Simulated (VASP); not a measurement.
# CeTe2 (P4/nmm) in VASP: notebook

One crystal, CeTe2, is run at these levels: PBE; tasks: single point.

All numbers are computed with VASP 6.6.1; they aren't measurements. Logs are shortened: lines on timing, memory, paths and dates and some standing lists are left out, and cuts for length are marked.

## 1. The crystal as given

It takes space group P4/nmm (No. 129, tetragonal). Conventional cell: a = 4.520 Å, b = 4.520 Å, c = 9.120 Å, α = 90.00°, β = 90.00°, γ = 90.00°. Around Ce (site symmetry 4mm) lie 9 Te at 3.28 to 3.36 Å. Around Te (site symmetry 4mm) lie 5 Ce at 3.33 to 3.36 Å. Te (site symmetry -4m2) has 4 Te at 3.20 Å and 4 Ce at 3.28 Å as nearest neighbours.

## 2. Single point, PBE, collinear spin, ferromagnetic start

File INCAR:

```
SYSTEM = CeTe2
PREC = Accurate
ENCUT = 520
EDIFF = 1E-6
ISMEAR = 0
SIGMA = 0.012
LREAL = .False.
LASPH = .True.
NELM = 100
ALGO = Normal
ISIF = 2
LWAVE = .False.
LCHARG = .True.
ISPIN = 2
MAGMOM = 1 1 0 0 0 0
LORBIT = 11
LMAXMIX = 6
GGA = PE
LELF = .True.
LVHAR = .True.
```

File KPOINTS:

```
Automatic mesh
0
Gamma
  6 6 3
  0 0 0
```

File POSCAR:

```
CeTe2
1.0
    4.5200000000      0.0000000000      0.0000000000
    0.0000000000      4.5200000000      0.0000000000
    0.0000000000      0.0000000000      9.1200000000
Ce Te
2 4
Direct
    0.0000000000      0.5000000000      0.7400000000
    0.5000000000      0.0000000000      0.2600000000
    0.0000000000      0.5000000000      0.3750000000
    0.5000000000      0.0000000000      0.6250000000
    0.5000000000      0.5000000000      0.0000000000
    0.0000000000      0.0000000000      0.0000000000
```

Potentials or basis: VASP PAW PBE potentials, release 64 (Ce, Te).

Command:

```bash
$ cat potpaw_PBE.64/Ce/POTCAR potpaw_PBE.64/Te/POTCAR > POTCAR
$ mpirun -np 1 vasp_std > vasp.out
```

OUTCAR:

```text
SYSTEM = CeTe2
   PREC = Accurate
   ENCUT = 520
   EDIFF = 1E-6
   ISMEAR = 0
   LREAL = .False.
   LASPH = .True.
   NELM = 100
   ISIF = 2
   ISPIN = 2
   LORBIT = 11
   GGA = PE

 ion  position               nearest neighbor table
   1  0.000  0.500  0.740-   5 3.28   6 3.28   6 3.28   5 3.28   3 3.33   4 3.36   4 3.36   4 3.36
                             4 3.36
   2  0.500  0.000  0.260-   5 3.28   6 3.28   5 3.28   6 3.28   4 3.33   3 3.36   3 3.36   3 3.36
                             3 3.36
   3  0.000  0.500  0.375-   1 3.33   2 3.36   2 3.36   2 3.36   2 3.36
   4  0.500  0.000  0.625-   2 3.33   1 3.36   1 3.36   1 3.36   1 3.36
   5  0.500  0.500  0.000-   6 3.20   6 3.20   6 3.20   6 3.20   2 3.28   1 3.28   1 3.28   2 3.28

   6  0.000  0.000  0.000-   5 3.20   5 3.20   5 3.20   5 3.20   2 3.28   2 3.28   1 3.28   1 3.28

  LATTYP: Found a simple tetragonal cell.
 ALAT       =     4.5200000000
 C/A-ratio  =     2.0176991150

  Lattice vectors:

 A1 = (   4.5200000000,   0.0000000000,   0.0000000000)
 A2 = (   0.0000000000,   4.5200000000,   0.0000000000)
 A3 = (   0.0000000000,   0.0000000000,   9.1200000000)

Analysis of symmetry for initial positions (statically):
=====================================================================
 Subroutine PRICEL returns:
 Original cell was already a primitive cell.

 Routine SETGRP: Setting up the symmetry group for a
 simple tetragonal supercell.

 Subroutine GETGRP returns: Found 16 space group operations
 (whereof  8 operations were pure point group operations)
 out of a pool of 16 trial point group operations.

The static configuration has the point symmetry D_2d.
 The point group associated with its full space group is D_4h.

Analysis of symmetry for dynamics (positions and initial velocities):
=====================================================================
 Subroutine PRICEL returns:
 Original cell was already a primitive cell.

 Routine SETGRP: Setting up the symmetry group for a
 simple tetragonal supercell.

 Subroutine GETGRP returns: Found 16 space group operations
 (whereof  8 operations were pure point group operations)
 out of a pool of 16 trial point group operations.

The dynamic configuration has the point symmetry D_2d.
 The point group associated with its full space group is D_4h.

Analysis of structural, dynamic, and magnetic symmetry:
=====================================================================
 Subroutine PRICEL returns:
 Original cell was already a primitive cell.

 Routine SETGRP: Setting up the symmetry group for a
 simple tetragonal supercell.

 Subroutine GETGRP returns: Found 16 space group operations
 (whereof  8 operations were pure point group operations)
 out of a pool of 16 trial point group operations.

The overall configuration has the point symmetry D_2d.
 The point group associated with its full space group is D_4h.

 Subroutine INISYM returns: Found 16 space group operations
 (whereof  8 operations are pure point group operations),
 and found     1 'primitive' translations

----------------------------------------------------------------------------------------

                                     Primitive cell

  volume of cell :     186.3252

  direct lattice vectors                    reciprocal lattice vectors
     4.520000000  0.000000000  0.000000000     0.221238938  0.000000000  0.000000000
     0.000000000  4.520000000  0.000000000     0.000000000  0.221238938  0.000000000
     0.000000000  0.000000000  9.120000000     0.000000000  0.000000000  0.109649123

  length of vectors
     4.520000000  4.520000000  9.120000000     0.221238938  0.221238938  0.109649123

  position of ions in fractional coordinates (direct lattice)
     0.000000000  0.500000000  0.740000000
     0.500000000  0.000000000  0.260000000
     0.000000000  0.500000000  0.375000000
     0.500000000  0.000000000  0.625000000
     0.500000000  0.500000000  0.000000000
     0.000000000  0.000000000  0.000000000

  ion indices of the primitive-cell ions
   primitive index   ion index
                 1           1
                 2           2
                 3           3
                 4           4
                 5           5
                 6           6

----------------------------------------------------------------------------------------

 KPOINTS: Automatic mesh

Automatic generation of k-mesh.
 Grid dimensions read from file:
 generate k-points for:    6    6    3

 Generating k-lattice:

  Cartesian coordinates                     Fractional coordinates (reciprocal lattice)
     0.036873156  0.000000000  0.000000000     0.166666667  0.000000000  0.000000000
     0.000000000  0.036873156  0.000000000     0.000000000  0.166666667  0.000000000
     0.000000000  0.000000000  0.036549708     0.000000000  0.000000000  0.333333333

  Length of vectors
     0.036873156  0.036873156  0.036549708

  Shift w.r.t. Gamma in fractional coordinates (k-lattice)
[... 82 lines left out ...]
  free energy    TOTEN  =       -31.66630783 eV

  energy without entropy =      -31.66481469  energy(sigma->0) =      -31.66556126

 E-fermi :   7.4113     XC(G=0):  -9.8206

 val. band max:        7.4083272822   @ k =   0.1667   0.0000   0.0000
 cond. band min:       7.4132424985   @ k =   0.5000   0.3333   0.3333
 fundamental gap:      0.0049152163
 Fermi energy:         7.4112987584

 spin component 1

 k-point     1 :       0.0000    0.0000    0.0000
  band No.  band energies     occupation
      1     -27.6726      1.00000
      2     -27.6707      1.00000
      3     -10.6693      1.00000
      4     -10.5085      1.00000
      5     -10.4568      1.00000
      6     -10.4568      1.00000
[... 21 lines left out ...]
     28       7.5733      0.00000
     29       7.6316      0.00000

 k-point     2 :       0.1667    0.0000    0.0000
  band No.  band energies     occupation
      1     -27.6712      1.00000
      2     -27.6694      1.00000
      3     -10.6478      1.00000
      4     -10.5097      1.00000
      5     -10.4999      1.00000
      6     -10.4909      1.00000
[... 568 lines left out ...]
 k-point    20 :       0.5000    0.5000    0.3333
  band No.  band energies     occupation
      1     -27.6610      1.00000
      2     -27.6610      1.00000
      3     -10.5961      1.00000
      4     -10.5961      1.00000
      5     -10.5685      1.00000
      6     -10.5685      1.00000
[... 21 lines left out ...]
     28       7.5822      0.00000
     29       7.6861      0.00000
 Fermi energy:         7.4112987584

 spin component 2

 k-point     1 :       0.0000    0.0000    0.0000
  band No.  band energies     occupation
      1     -27.2567      1.00000
      2     -27.2547      1.00000
      3     -10.3570      1.00000
      4     -10.1781      1.00000
      5     -10.1378      1.00000
      6     -10.1378      1.00000
[... 21 lines left out ...]
     28       8.0503      0.00000
     29       8.0723      0.00000

 k-point     2 :       0.1667    0.0000    0.0000
  band No.  band energies     occupation
      1     -27.2552      1.00000
      2     -27.2533      1.00000
      3     -10.3332      1.00000
      4     -10.1867      1.00000
      5     -10.1763      1.00000
      6     -10.1740      1.00000
[... 568 lines left out ...]
 k-point    20 :       0.5000    0.5000    0.3333
  band No.  band energies     occupation
      1     -27.2445      1.00000
      2     -27.2445      1.00000
      3     -10.2838      1.00000
      4     -10.2838      1.00000
      5     -10.2531      1.00000
      6     -10.2531      1.00000
[... 21 lines left out ...]
     28       8.1016      0.00000
     29       8.1254      0.00000

------------------------ aborting loop because EDIFF is reached ----------------------------------------

  FORCE on cell =-STRESS in cart. coord.  units (eV):
  Direction    XX          YY          ZZ          XY          YZ          ZX
  --------------------------------------------------------------------------------------
  -------------------------------------------------------------------------------------
  Total       -0.0408473     -0.0408473      0.0297821      0.0000000      0.0000000      0.0000000
  in kB       -0.3512385     -0.3512385      0.2560911      0.0000000      0.0000000      0.0000000
  external PRESSURE =      -0.1487953 kB  Pullay stress =       0.0000000 kB

 VOLUME and BASIS-vectors are now :
 -----------------------------------------------------------------------------
  energy-cutoff  :      520.00
  volume of cell :      186.33
      direct lattice vectors                 reciprocal lattice vectors
     4.520000000  0.000000000  0.000000000     0.221238938  0.000000000  0.000000000
     0.000000000  4.520000000  0.000000000     0.000000000  0.221238938  0.000000000
     0.000000000  0.000000000  9.120000000     0.000000000  0.000000000  0.109649123

 POSITION                                       TOTAL-FORCE (eV/Angst)
 -----------------------------------------------------------------------------------
      0.00000      2.26000      6.74880        -0.000000      0.000000     -0.567093
      2.26000      0.00000      2.37120         0.000000      0.000000      0.567093
      0.00000      2.26000      3.42000         0.000000      0.000000     -0.330488
      2.26000      0.00000      5.70000         0.000000     -0.000000      0.330488
      2.26000      2.26000      0.00000         0.000000     -0.000000      0.000000
      0.00000      0.00000      0.00000         0.000000      0.000000      0.000000
 -----------------------------------------------------------------------------------
    total drift:                                0.000000      0.000000      0.000000

  FREE ENERGIE OF THE ION-ELECTRON SYSTEM (eV)
  ---------------------------------------------------
  free  energy   TOTEN  =       -31.6663078324 eV

  energy  without entropy=      -31.6648146914  energy(sigma->0) =      -31.66556126

 total charge

# of ion       s       p       d       f       tot
--------------------------------------------------
    1        2.035   5.708   0.669   1.143   9.554
    2        2.035   5.708   0.669   1.143   9.554
    3        1.353   2.058   0.015   0.000   3.425
    4        1.353   2.058   0.015   0.000   3.425
    5        1.396   1.956   0.046   0.000   3.399
    6        1.396   1.956   0.046   0.000   3.399
--------------------------------------------------
tot          9.567  19.444   1.459   2.285  32.755

 magnetization (x)

# of ion       s       p       d       f       tot
--------------------------------------------------
    1       -0.003  -0.004   0.023   0.850   0.867
    2       -0.003  -0.004   0.023   0.850   0.867
    3       -0.001  -0.024   0.001   0.000  -0.025
    4       -0.001  -0.024   0.001   0.000  -0.025
    5       -0.002  -0.009   0.001   0.000  -0.010
    6       -0.002  -0.009   0.001   0.000  -0.010
--------------------------------------------------
tot         -0.011  -0.075   0.051   1.700   1.665
```

Run time: 2.6 min. Hardware: 1 thread of Intel Xeon 6975P-C (Granite Rapids), shared host; peak memory 0.46 GiB.

Results:

```
Free energy                                           : -31.6663 eV
Pressure                                              : 0.0 GPa
Largest force                                         : 0.567 eV/Å
Band gap on the k mesh                                : none (metal or under the smearing width)
Net moment                                            : 1.77 μB per cell
Site moments                                          : Ce +0.87; Te -0.03, -0.01 μB
Valence electrons inside the program's atomic spheres : Ce 9.55; Te 3.42, 3.40
```

Forces on the atoms (eV/Å):
```
Ce   0.000  0.000 -0.567
Ce   0.000  0.000  0.567
Te   0.000  0.000 -0.330
Te   0.000  0.000  0.330
Te   0.000  0.000  0.000
Te   0.000  0.000  0.000
```

Caveat: the magnetic or orbital state may not be the lowest; spin-orbit coupling is left out, which moves the levels of the heavy elements; without U or exact exchange the f levels are misplaced, which can shift volumes.

## 3. Single point, PBE, collinear spin, ferromagnetic start

File INCAR:

```
SYSTEM = CeTe2
PREC = Accurate
ENCUT = 520
EDIFF = 1E-7
ISMEAR = 0
SIGMA = 0.014
LREAL = .FALSE.
LASPH = .TRUE.
NELM = 120
ALGO = Fast
ISIF = 2
LWAVE = .FALSE.
LCHARG = .FALSE.
ISPIN = 2
MAGMOM = 1 1 0 0 0 0
LORBIT = 11
LMAXMIX = 6
GGA = PE
NBANDS = 37
```

File KPOINTS:

```
regular mesh
0
G
  6 6 3
  0 0 0
```

POSCAR is that of step 2.

Potentials or basis: VASP PAW PBE potentials, release 64 (Ce, Te).

Command:

```bash
$ cat potpaw_PBE.64/Ce/POTCAR potpaw_PBE.64/Te/POTCAR > POTCAR
$ mpirun -np 1 vasp_std > vasp.out
```

It took 22 min on 1 thread of AMD EPYC 7R43 (Zen 3), shared host; peak memory 0.46 GiB.

The run converged. Its results:

```yaml
Free_energy: -31.6666 eV
Pressure: 0.0 GPa
Largest_force: 0.566 eV/Å
Band_gap_on_the_k_mesh: none (metal or under the smearing width)
Net_moment: 1.77 μB per cell
Site_moments: Ce +0.87; Te -0.03, -0.01 μB
Valence_electrons_inside_the_program's_atomic_spheres: Ce 9.55; Te 3.42, 3.40
```

Forces in eV/Å, atoms in the order of the input:
```
Ce   0.000  0.000 -0.566
Ce   0.000  0.000  0.566
Te   0.000  0.000 -0.331
Te   0.000  0.000  0.331
Te   0.000  0.000  0.000
Te   0.000  0.000  0.000
```

Levels at points of the mesh, in eV from the Fermi level:
Spin up:
```csv
k point,band 22,band 23,band 24,band 25,band 26,band 27,band 28,band 29
"(0.00, 0.00, 0.00)",-0.43,-0.11,-0.06,-0.06,0.16,0.16,0.16,0.20
"(0.50, 0.00, 0.00)",-2.16,-1.88,-1.88,-0.03,-0.03,0.08,0.08,0.23
"(0.50, 0.50, 0.00)",-1.70,-0.06,-0.06,0.02,0.02,0.20,0.20,0.27
```
Spin down:
| k point | band 19 | band 20 | band 21 | band 22 | band 23 | band 24 | band 25 | band 26 | band 27 | band 28 |
| --- | --- | --- | --- | --- | --- | --- | --- | --- | --- | --- |
| (0.00, 0.00, 0.00) | -2.28 | -1.04 | -1.04 | -0.42 | 0.08 | 0.52 | 0.54 | 0.54 | 0.62 | 0.63 |
| (0.50, 0.00, 0.00) | -2.27 | -2.27 | -2.15 | -2.15 | -1.85 | -1.85 | 0.67 | 0.67 | 0.71 | 0.72 |
| (0.50, 0.50, 0.00) | -2.55 | -2.55 | -1.67 | -1.67 | 0.65 | 0.65 | 0.66 | 0.66 | 0.68 | 0.68 |

Caveat: the magnetic or orbital state may not be the lowest; spin-orbit coupling is left out, which moves the levels of the heavy elements; without U or exact exchange the f levels are misplaced, which can shift volumes.

## 4. Single point, PBE, collinear spin, ferromagnetic start

File INCAR:

```
SYSTEM = CeTe2
PREC = Accurate
ENCUT = 520
EDIFF = 1E-7
ISMEAR = 0
SIGMA = 0.015
LREAL = .False.
LASPH = .True.
NELM = 120
ALGO = Normal
ISIF = 2
LWAVE = .False.
LCHARG = .True.
ISPIN = 2
MAGMOM = 1 1 0 0 0 0
LORBIT = 11
LMAXMIX = 6
GGA = PE
LELF = .True.
LVHAR = .True.
NBANDS = 37
```

File KPOINTS:

```
regular mesh
0
Gamma
  6 6 3
  0 0 0
```

POSCAR is that of step 3.

Command:

```bash
$ cat potpaw_PBE.64/Ce/POTCAR potpaw_PBE.64/Te/POTCAR > POTCAR
$ mpirun -np 1 vasp_std > vasp.out
```

Wall time 8.2 min (1 thread of AMD EPYC 7R43 (Zen 3), shared host); peak memory 0.43 GiB.

Results (log left out):

* Free energy: -31.6667 eV
* Pressure: 0.0 GPa
* Largest force: 0.566 eV/Å
* Band gap on the k mesh: none (metal or under the smearing width)
* Net moment: 1.77 μB per cell
* Site moments: Ce +0.87; Te -0.03, -0.01 μB
* Valence electrons inside the program's atomic spheres: Ce 9.55; Te 3.42, 3.40

Forces on the atoms (eV/Å):
```
Ce   0.000  0.000 -0.566
Ce   0.000  0.000  0.566
Te   0.000  0.000 -0.331
Te   0.000  0.000  0.331
Te   0.000  0.000  0.000
Te   0.000  0.000  0.000
```

Levels at points of the mesh, in eV from the Fermi level:
Spin up:
| k point | band 22 | band 23 | band 24 | band 25 | band 26 | band 27 | band 28 | band 29 |
| --- | --- | --- | --- | --- | --- | --- | --- | --- |
| (0.00, 0.00, 0.00) | -0.43 | -0.11 | -0.06 | -0.06 | 0.16 | 0.16 | 0.16 | 0.20 |
| (0.50, 0.00, 0.00) | -2.16 | -1.88 | -1.88 | -0.03 | -0.03 | 0.08 | 0.08 | 0.23 |
| (0.50, 0.50, 0.00) | -1.70 | -0.06 | -0.06 | 0.02 | 0.02 | 0.20 | 0.20 | 0.27 |
Spin down:
```tsv
k point	band 21	band 22	band 23	band 24	band 25	band 26
(0.00, 0.00, 0.00)	-1.04	-0.42	0.08	0.52	0.54	0.54
(0.50, 0.00, 0.00)	-2.15	-2.15	-1.85	-1.85	0.67	0.67
(0.50, 0.50, 0.00)	-1.67	-1.67	0.65	0.65	0.66	0.66
```

Caveat: the magnetic or orbital state may not be the lowest; spin-orbit coupling is left out, which moves the levels of the heavy elements; without U or exact exchange the f levels are misplaced, which can shift volumes.

## 5. Single point, PBE, collinear spin, ferromagnetic start

File INCAR:

```
SYSTEM = CeTe2
  PREC = Accurate
  ENCUT = 520
  EDIFF = 1E-6
  ISMEAR = -1
  SIGMA = 0.05
  LREAL = .FALSE.
  LASPH = .TRUE.
  NELM = 150
  ALGO = Normal
  ISIF = 2
  LWAVE = .FALSE.
  LCHARG = .TRUE.
  ISPIN = 2
  MAGMOM = 2.5 2.5 0 0 0 0
  LORBIT = 11
  LMAXMIX = 6
  GGA = PE
  LELF = .TRUE.
  LVHAR = .TRUE.
  NBANDS = 37
```

File KPOINTS:

```
regular mesh
0
G
  6 6 3
  0 0 0
```

POSCAR is that of step 4.

Command:

```bash
$ cat potpaw_PBE.64/Ce/POTCAR potpaw_PBE.64/Te/POTCAR > POTCAR
$ mpirun -np 1 vasp_std > vasp.out
```

Wall time 5 min (1 thread of AMD EPYC 9R45 (Zen 5), shared host); peak memory 0.46 GiB.

Results (log left out):

| Quantity | Value |
| --- | --- |
| Free energy | -31.7376 eV |
| Pressure | 0.0 GPa |
| Largest force | 0.567 eV/Å |
| Band gap on the k mesh | none (metal or under the smearing width) |
| Net moment | 1.71 μB per cell |
| Site moments | Ce +0.85; Te -0.03, -0.01 μB |
| Valence electrons inside the program's atomic spheres | Ce 9.55; Te 3.42, 3.40 |

Forces in eV/Å, atoms in the order of the input:
```
Ce   0.000  0.000 -0.567
Ce   0.000  0.000  0.567
Te   0.000  0.000 -0.329
Te   0.000  0.000  0.329
Te   0.000  0.000  0.000
Te   0.000  0.000  0.000
```

Levels at points of the mesh, in eV from the Fermi level:
Spin up:
```csv
k point,band 20,band 21,band 22,band 23,band 24,band 25,band 26,band 27,band 28,band 29
"(0.00, 0.00, 0.00)",-1.10,-1.10,-0.42,-0.11,-0.05,-0.05,0.14,0.17,0.17,0.18
"(0.50, 0.00, 0.00)",-2.29,-2.16,-2.16,-1.87,-1.87,-0.02,-0.02,0.09,0.09,0.22
"(0.50, 0.50, 0.00)",-2.56,-1.70,-1.70,-0.05,-0.05,0.03,0.03,0.18,0.18,0.27
```
Spin down:
```
           k point  band 21  band 22  band 23  band 24  band 25  band 26
(0.00, 0.00, 0.00)    -1.04    -0.42     0.08     0.50     0.52     0.52
(0.50, 0.00, 0.00)    -2.14    -2.14    -1.85    -1.85     0.68     0.68
(0.50, 0.50, 0.00)    -1.67    -1.67     0.64     0.64     0.68     0.68
```

Caveat: the magnetic or orbital state may not be the lowest; spin-orbit coupling is left out, which moves the levels of the heavy elements; without U or exact exchange the f levels are misplaced, which can shift volumes. The state reached can hang on the start; a lower one may exist.

## 6. Summary

| smearing | gap on the mesh (eV) | pressure (GPa) | moment (μB) | largest force (eV/Å) |
| --- | --- | --- | --- | --- |
| gaussian 0.012 eV | none | 0.0 | 1.77 | 0.57 |
| gaussian 0.014 eV | none | 0.0 | 1.77 | 0.57 |
| gaussian 0.015 eV | none | 0.0 | 1.77 | 0.57 |
| fermi-dirac 0.05 eV | none | 0.0 | 1.71 | 0.57 |

Alike in all rows: task single point; level PBE; potentials or basis VASP PAW PBE potentials, release 64 (Ce, Te); spin collinear, ferromagnetic start; cell as given; k mesh 6 × 6 × 3; cutoff (eV) 520.

Every run on the cell as given and a fine mesh finds a metal.

Caveats: the magnetic or orbital state may not be the lowest; spin-orbit coupling is left out, which moves the levels of the heavy elements; without U or exact exchange the f levels are misplaced, which can shift volumes.

Absolute energies hang on the potentials; compare differences alone.
